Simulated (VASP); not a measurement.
# YAu in VASP: a series of runs

The runs below take YAu through single point, with PBEsol.

Everything below comes from runs of VASP 6.6.1. Logs are shortened: lines on timing, memory, paths and dates and some standing lists are left out, and cuts for length are marked.

## (1) The cell of the first run

The structure is cubic, space group Pm-3m (No. 221). Conventional cell: a = 3.648 Å, b = 3.648 Å, c = 3.648 Å, α = 90.00°, β = 90.00°, γ = 90.00°. Y (site symmetry m-3m) has 8 Au at 3.16 Å and 6 Y at 3.65 Å within 4.2 Å. Within 4.2 Å of Au (site symmetry m-3m) lie 8 Y at 3.16 Å and 6 Au at 3.65 Å.

## (2) Single point, PBEsol (strain +0.025 along x and y, +0.025 along z)

File INCAR:

```
SYSTEM = YAu
ALGO = Normal
EDIFF = 1E-7
ENCUT = 520
GGA = PS
ISIF = 2
ISMEAR = 0
LASPH = .TRUE.
LCHARG = .FALSE.
LREAL = .FALSE.
LWAVE = .FALSE.
NBANDS = 18
NELM = 60
PREC = Accurate
SIGMA = 0.15
```

File KPOINTS:

```
k-points
0
G
  14 14 14
  0 0 0
```

File POSCAR:

```
YAu
1.0
    3.6479750000      0.0000000000      0.0000000000
    0.0000000000      3.6479750000      0.0000000000
    0.0000000000      0.0000000000      3.6479750000
Y Au
1 1
Direct
    0.5000000000      0.5000000000      0.5000000000
    0.0000000000      0.0000000000      0.0000000000
```

Potentials or basis: VASP PAW PBE potentials, release 64 (Y_sv, Au).

Command:

```bash
$ cat potpaw_PBE.64/Y_sv/POTCAR potpaw_PBE.64/Au/POTCAR > POTCAR
$ mpirun -np 1 vasp_std > vasp.out
```

OUTCAR:

```text
SYSTEM = YAu
   EDIFF = 1E-7
   ENCUT = 520
   GGA = PS
   ISIF = 2
   ISMEAR = 0
   LASPH = .TRUE.
   LREAL = .FALSE.
   NELM = 60
   PREC = Accurate

 ion  position               nearest neighbor table
   1  0.500  0.500  0.500-   2 3.16   2 3.16   2 3.16   2 3.16   2 3.16   2 3.16   2 3.16   2 3.16

   2  0.000  0.000  0.000-   1 3.16   1 3.16   1 3.16   1 3.16   1 3.16   1 3.16   1 3.16   1 3.16

  LATTYP: Found a simple cubic cell.
 ALAT       =     3.6479750000

  Lattice vectors:

 A1 = (   3.6479750000,   0.0000000000,   0.0000000000)
 A2 = (   0.0000000000,   3.6479750000,   0.0000000000)
 A3 = (   0.0000000000,   0.0000000000,   3.6479750000)

Analysis of symmetry for initial positions (statically):
=====================================================================
 Subroutine PRICEL returns:
 Original cell was already a primitive cell.

 Routine SETGRP: Setting up the symmetry group for a
 simple cubic supercell.

 Subroutine GETGRP returns: Found 48 space group operations
 (whereof 48 operations were pure point group operations)
 out of a pool of 48 trial point group operations.

The static configuration has the point symmetry O_h .

Analysis of symmetry for dynamics (positions and initial velocities):
=====================================================================
 Subroutine PRICEL returns:
 Original cell was already a primitive cell.

 Routine SETGRP: Setting up the symmetry group for a
 simple cubic supercell.

 Subroutine GETGRP returns: Found 48 space group operations
 (whereof 48 operations were pure point group operations)
 out of a pool of 48 trial point group operations.

The dynamic configuration has the point symmetry O_h .

 Subroutine INISYM returns: Found 48 space group operations
 (whereof 48 operations are pure point group operations),
 and found     1 'primitive' translations

----------------------------------------------------------------------------------------

                                     Primitive cell

  volume of cell :      48.5462

  direct lattice vectors                    reciprocal lattice vectors
     3.647975000  0.000000000  0.000000000     0.274124686  0.000000000  0.000000000
     0.000000000  3.647975000  0.000000000     0.000000000  0.274124686  0.000000000
     0.000000000  0.000000000  3.647975000     0.000000000  0.000000000  0.274124686

  length of vectors
     3.647975000  3.647975000  3.647975000     0.274124686  0.274124686  0.274124686

  position of ions in fractional coordinates (direct lattice)
     0.500000000  0.500000000  0.500000000
     0.000000000  0.000000000  0.000000000

  ion indices of the primitive-cell ions
   primitive index   ion index
                 1           1
                 2           2

----------------------------------------------------------------------------------------

 KPOINTS: k-points

Automatic generation of k-mesh.
 Grid dimensions read from file:
 generate k-points for:   14   14   14

 Generating k-lattice:

  Cartesian coordinates                     Fractional coordinates (reciprocal lattice)
     0.019580335  0.000000000  0.000000000     0.071428571  0.000000000  0.000000000
     0.000000000  0.019580335  0.000000000     0.000000000  0.071428571  0.000000000
     0.000000000  0.000000000  0.019580335     0.000000000  0.000000000  0.071428571

  Length of vectors
     0.019580335  0.019580335  0.019580335

  Shift w.r.t. Gamma in fractional coordinates (k-lattice)
     0.000000000  0.000000000  0.000000000

 Subroutine IBZKPT returns following result:
 ===========================================

 Found    120 irreducible k-points:

 Following reciprocal coordinates:
            Coordinates               Weight
  0.000000  0.000000  0.000000      1.000000
  0.071429  0.000000  0.000000      6.000000
  0.142857  0.000000  0.000000      6.000000
  0.214286  0.000000  0.000000      6.000000
  0.285714  0.000000  0.000000      6.000000
  0.357143  0.000000  0.000000      6.000000
[... 16 lines left out ...]
  0.285714  0.214286  0.000000     24.000000
  0.357143  0.214286  0.000000     24.000000
 [... further k-points ...]
   k-points           NKPTS =    120   k-points in BZ     NKDIM =    120   number of bands    NBANDS=     18
   number of dos      NEDOS =    301   number of ions     NIONS =      2
   total plane-waves  NPLWV =  21952
   dimension x,y,z NGX =    28 NGY =   28 NGZ =   28
   dimension x,y,z NGXF=    56 NGYF=   56 NGZF=   56
   ions per type =               1   1
   NGX,Y,Z   is equivalent  to a cutoff of  12.76, 12.76, 12.76 a.u.
   NGXF,Y,Z  is equivalent  to a cutoff of  25.52, 25.52, 25.52 a.u.
 SYSTEM =  YAu
   PREC   = accura    normal or accurate (medium, high low for compatibility)
   ISTART =      0    job   : 0-new  1-cont  2-samecut
   ICHARG =      2    charge: 1-file 2-atom 10-const
   ISPIN  =      1    spin polarized calculation?
   LNONCOLLINEAR =      F non collinear calculations
   LSORBIT =      F    spin-orbit coupling
   LASPH  =      T    aspherical Exc in radial PAW
   ENCUT  =  520.0 eV  38.22 Ry    6.18 a.u.   6.78  6.78  6.78*2*pi/ulx,y,z
   NELM   =     60;   NELMIN=  2; NELMDL= -5     # of ELM steps
   EDIFF  = 0.1E-06   stopping-criterion for ELM
   LREAL  =      F    real-space projection
   EDIFFG = 0.1E-05   stopping-criterion for IOM
   NSW    =      0    number of steps for IOM
   IBRION =     -1    ionic relax: 0-MD 1-quasi-New 2-CG
   NFREE  =      0    steps in history (QN), initial steepest desc. (CG)
   ISIF   =      2    stress and relaxation
   ISYM   =      2    0-nonsym 1-usesym 2-fastsym
   POTIM  = 0.5000    time-step for ionic-motion
   TEBEG  =    0.0;   TEEND  =   0.0 temperature during run
   PSTRESS=    0.0 pullay stress
   NELECT =      22.0000    total number of electrons
   NUPDOWN=      -1.0000    fix difference up-down
   EMIN   =  10.00;   EMAX   =-10.00  energy-range for DOS
   EFERMI =   0.00;   METHOD = LEGACY
   ISMEAR =     0;   SIGMA  =   0.15  broadening in eV -4-tet -1-fermi 0-gaus
   EFERMI_NEDOS =   21; number of points for ismear=-14 and -15
   IALGO  =     38    algorithm
   IMIX   =      4    mixing-type and parameters
     AMIX     =   0.40;   BMIX     =  1.00
     AMIX_MAG =   1.60;   BMIX_MAG =  1.00
  volume/ion in A,a.u.               =      24.27       163.80
  Fermi-wavevector in a.u.,A,eV,Ry     =   1.257469  2.376271 21.513909  1.581228
  Thomas-Fermi vector in A             =   2.391126
   LORBIT       =      0    0 simple, 1 ext, 2 COOP (PROOUT), +10 PAW based schemes
   GGA     = PS    functional components
   LHFCALC =     F    Hartree Fock is set to
   AEXX    =    0.0000 exact exchange contribution
   IVDW    =     0    specifies the selected vdW correction
   LEPSILON=     F    determine dielectric tensor
   LRPA    =     F    only Hartree local field effects (RPA)
 non-spin polarized calculation
 Gauss-broadening in eV      SIGMA  =   0.15
  energy-cutoff  :      520.00
  volume of cell :       48.55
 maximum number of plane-waves:      1357
 NGX is ok and might be reduce to    28
   NGX = 13   NGY = 13   NGZ = 13

 number of electron      21.9999998 magnetization

 Free energy of the ion-electron system (eV)
  ---------------------------------------------------
  ext. energy  EPLUGINS =         0.00000000
  ---------------------------------------------------
  free energy    TOTEN  =       -12.40546810 eV

  energy without entropy =      -12.39345078  energy(sigma->0) =      -12.39945944

 E-fermi :   5.5063     XC(G=0): -10.8540

 val. band max:        5.4876093839   @ k =   0.2857   0.1429   0.1429
 cond. band min:       5.5570326762   @ k =   0.3571   0.2857   0.2857
 fundamental gap:      0.0694232924
 Fermi energy:         5.5062883625

 k-point     1 :       0.0000    0.0000    0.0000
  band No.  band energies     occupation
      1     -37.6013      2.00000
      2     -17.4668      2.00000
      3     -17.4668      2.00000
      4     -17.4668      2.00000
      5      -1.7092      2.00000
      6       0.2479      2.00000
[... 10 lines left out ...]
     17      10.9209      0.00000
     18      10.9209      0.00000

 k-point     2 :       0.0714    0.0000    0.0000
  band No.  band energies     occupation
      1     -37.6004      2.00000
      2     -17.4811      2.00000
      3     -17.4659      2.00000
      4     -17.4659      2.00000
      5      -1.6311      2.00000
      6       0.2654      2.00000
[... 10 lines left out ...]
     17      11.4067      0.00000
     18      11.4067      0.00000

 k-point     3 :       0.1429    0.0000    0.0000
  band No.  band energies     occupation
      1     -37.5978      2.00000
      2     -17.5209      2.00000
      3     -17.4633      2.00000
      4     -17.4633      2.00000
      5      -1.4020      2.00000
      6       0.3153      2.00000
[... 10 lines left out ...]
     17      12.2890      0.00000
     18      12.2890      0.00000

 k-point     4 :       0.2143    0.0000    0.0000
  band No.  band energies     occupation
      1     -37.5942      2.00000
      2     -17.5778      2.00000
      3     -17.4595      2.00000
      4     -17.4595      2.00000
      5      -1.0398      2.00000
      6       0.3901      2.00000
[... 375 lines left out ...]
      4     -17.4508      2.00000
      5      -0.5181      2.00000
      6       0.5569      2.00000
[... 10 lines left out ...]
     17      11.5397      0.00000
     18      14.2668      0.00000

 k-point    23 :       0.2857    0.2143    0.0000
  band No.  band energies     occupation
      1     -37.5833      2.00000
      2     -17.6261      2.00000
      3     -17.5578      2.00000
      4     -17.4458      2.00000
      5      -0.2133      2.00000
      6       0.6168      2.00000
[... 10 lines left out ...]
     17      11.9627      0.00000
     18      14.8873      0.00000

 k-point    24 :       0.3571    0.2143    0.0000
  band No.  band energies     occupation
      1     -37.5797      2.00000
      2     -17.6785      2.00000
      3     -17.5520      2.00000
      4     -17.4414      2.00000
      5       0.0476      2.00000
      6       0.6442      2.00000
[... 10 lines left out ...]
     17      12.5558      0.00000
     18      15.4960      0.00000

 [... further k-points ...]

------------------------ aborting loop because EDIFF is reached ----------------------------------------

  FORCE on cell =-STRESS in cart. coord.  units (eV):
  Direction    XX          YY          ZZ          XY          YZ          ZX
  --------------------------------------------------------------------------------------
  -------------------------------------------------------------------------------------
  Total       -2.0170222     -2.0170222     -2.0170222     -0.0000000     -0.0000000      0.0000000
  in kB      -66.5680289    -66.5680289    -66.5680289     -0.0000000     -0.0000000      0.0000000
  external PRESSURE =     -66.5680289 kB  Pullay stress =       0.0000000 kB

 VOLUME and BASIS-vectors are now :
 -----------------------------------------------------------------------------
  energy-cutoff  :      520.00
  volume of cell :       48.55
      direct lattice vectors                 reciprocal lattice vectors
     3.647975000  0.000000000  0.000000000     0.274124686  0.000000000  0.000000000
     0.000000000  3.647975000  0.000000000     0.000000000  0.274124686  0.000000000
     0.000000000  0.000000000  3.647975000     0.000000000  0.000000000  0.274124686

 POSITION                                       TOTAL-FORCE (eV/Angst)
 -----------------------------------------------------------------------------------
      1.82399      1.82399      1.82399         0.000000      0.000000      0.000000
      0.00000      0.00000      0.00000         0.000000      0.000000      0.000000
 -----------------------------------------------------------------------------------
    total drift:                                0.000000      0.000000      0.000000

  FREE ENERGIE OF THE ION-ELECTRON SYSTEM (eV)
  ---------------------------------------------------
  free  energy   TOTEN  =       -12.4054681007 eV

  energy  without entropy=      -12.3934507776  energy(sigma->0) =      -12.39945944
```

It took 73 s on 1 thread of Oxide Virtual Turin-like, shared host; peak memory 0.23 GiB.

What came out:

```yaml
Free_energy: -12.4055 eV
Pressure: -6.7 GPa
Band_gap_on_the_k_mesh: zero (bands 11 and 12 overlap by 2.40 eV)
```

Levels at points of the mesh, in eV from the Fermi level:
```tsv
k point	band 9	band 10	band 11	band 12	band 13	band 14
(0.00, 0.00, 0.00)	-4.19	-4.19	0.87	0.87	4.17	4.17
(0.50, 0.00, 0.00)	-4.05	-3.17	-2.90	0.11	1.38	1.38
(0.50, 0.50, 0.00)	-3.57	-2.68	0.19	0.19	1.31	3.49
(0.50, 0.50, 0.50)	-3.55	-1.53	-1.53	-1.53	-0.14	5.07
```

Caveat: the cell differs from its parent crystal (strain +0.025 along x and y, +0.025 along z); the cell stands under tension; the PAW data sets were made with another functional, which shifts forces and pressure a little; spin-orbit coupling is left out, which moves the levels of the heavy elements.

## (3) Single point, PBEsol (strain +0.050 along x and y, +0.050 along z)

File INCAR:

```
PREC = Accurate
ENCUT = 520
EDIFF = 1E-6
ISMEAR = 0
SIGMA = 0.15
LREAL = False
LASPH = True
NELM = 60
ALGO = Fast
ISIF = 2
LWAVE = False
LCHARG = False
GGA = PS
NBANDS = 18
```

File KPOINTS:

```
regular mesh
0
Gamma
  14 14 14
```

File POSCAR:

```
YAu
1.0
    3.7369500000      0.0000000000      0.0000000000
    0.0000000000      3.7369500000      0.0000000000
    0.0000000000      0.0000000000      3.7369500000
Y Au
1 1
Direct
    0.5000000000      0.5000000000      0.5000000000
    0.0000000000      0.0000000000      0.0000000000
```

Potentials or basis: VASP PAW PBE potentials, release 64 (Y_sv, Au).

Command:

```bash
$ cat potpaw_PBE.64/Y_sv/POTCAR potpaw_PBE.64/Au/POTCAR > POTCAR
$ mpirun -np 1 vasp_std > vasp.out
```

Wall time 2.4 min (1 thread of Oxide Virtual Turin-like, shared host); peak memory 0.23 GiB.

It converged, with:

- Free energy: -12.2077 eV
- Pressure: -10.5 GPa
- Band gap on the k mesh: zero (bands 11 and 12 overlap by 2.14 eV)

Levels at points of the mesh, in eV from the Fermi level:
| k point | band 8 | band 9 | band 10 | band 11 | band 12 | band 13 | band 14 | band 15 |
| --- | --- | --- | --- | --- | --- | --- | --- | --- |
| (0.00, 0.00, 0.00) | -3.99 | -3.99 | -3.99 | 0.81 | 0.81 | 3.84 | 3.84 | 3.84 |
| (0.50, 0.00, 0.00) | -4.15 | -3.87 | -3.01 | -2.86 | 0.19 | 1.36 | 1.36 | 3.48 |
| (0.50, 0.50, 0.00) | -4.41 | -3.44 | -2.60 | 0.16 | 0.16 | 1.17 | 3.21 | 3.21 |
| (0.50, 0.50, 0.50) | -3.42 | -3.42 | -1.32 | -1.32 | -1.32 | -0.26 | 4.67 | 4.67 |

Caveat: the cell differs from its parent crystal (strain +0.050 along x and y, +0.050 along z); the cell stands under tension; the PAW data sets were made with another functional, which shifts forces and pressure a little; spin-orbit coupling is left out, which moves the levels of the heavy elements.

(Part 1 of 2 ends here.)

The gap in the log of VASP goes by the Fermi energy; the results here count the filled bands.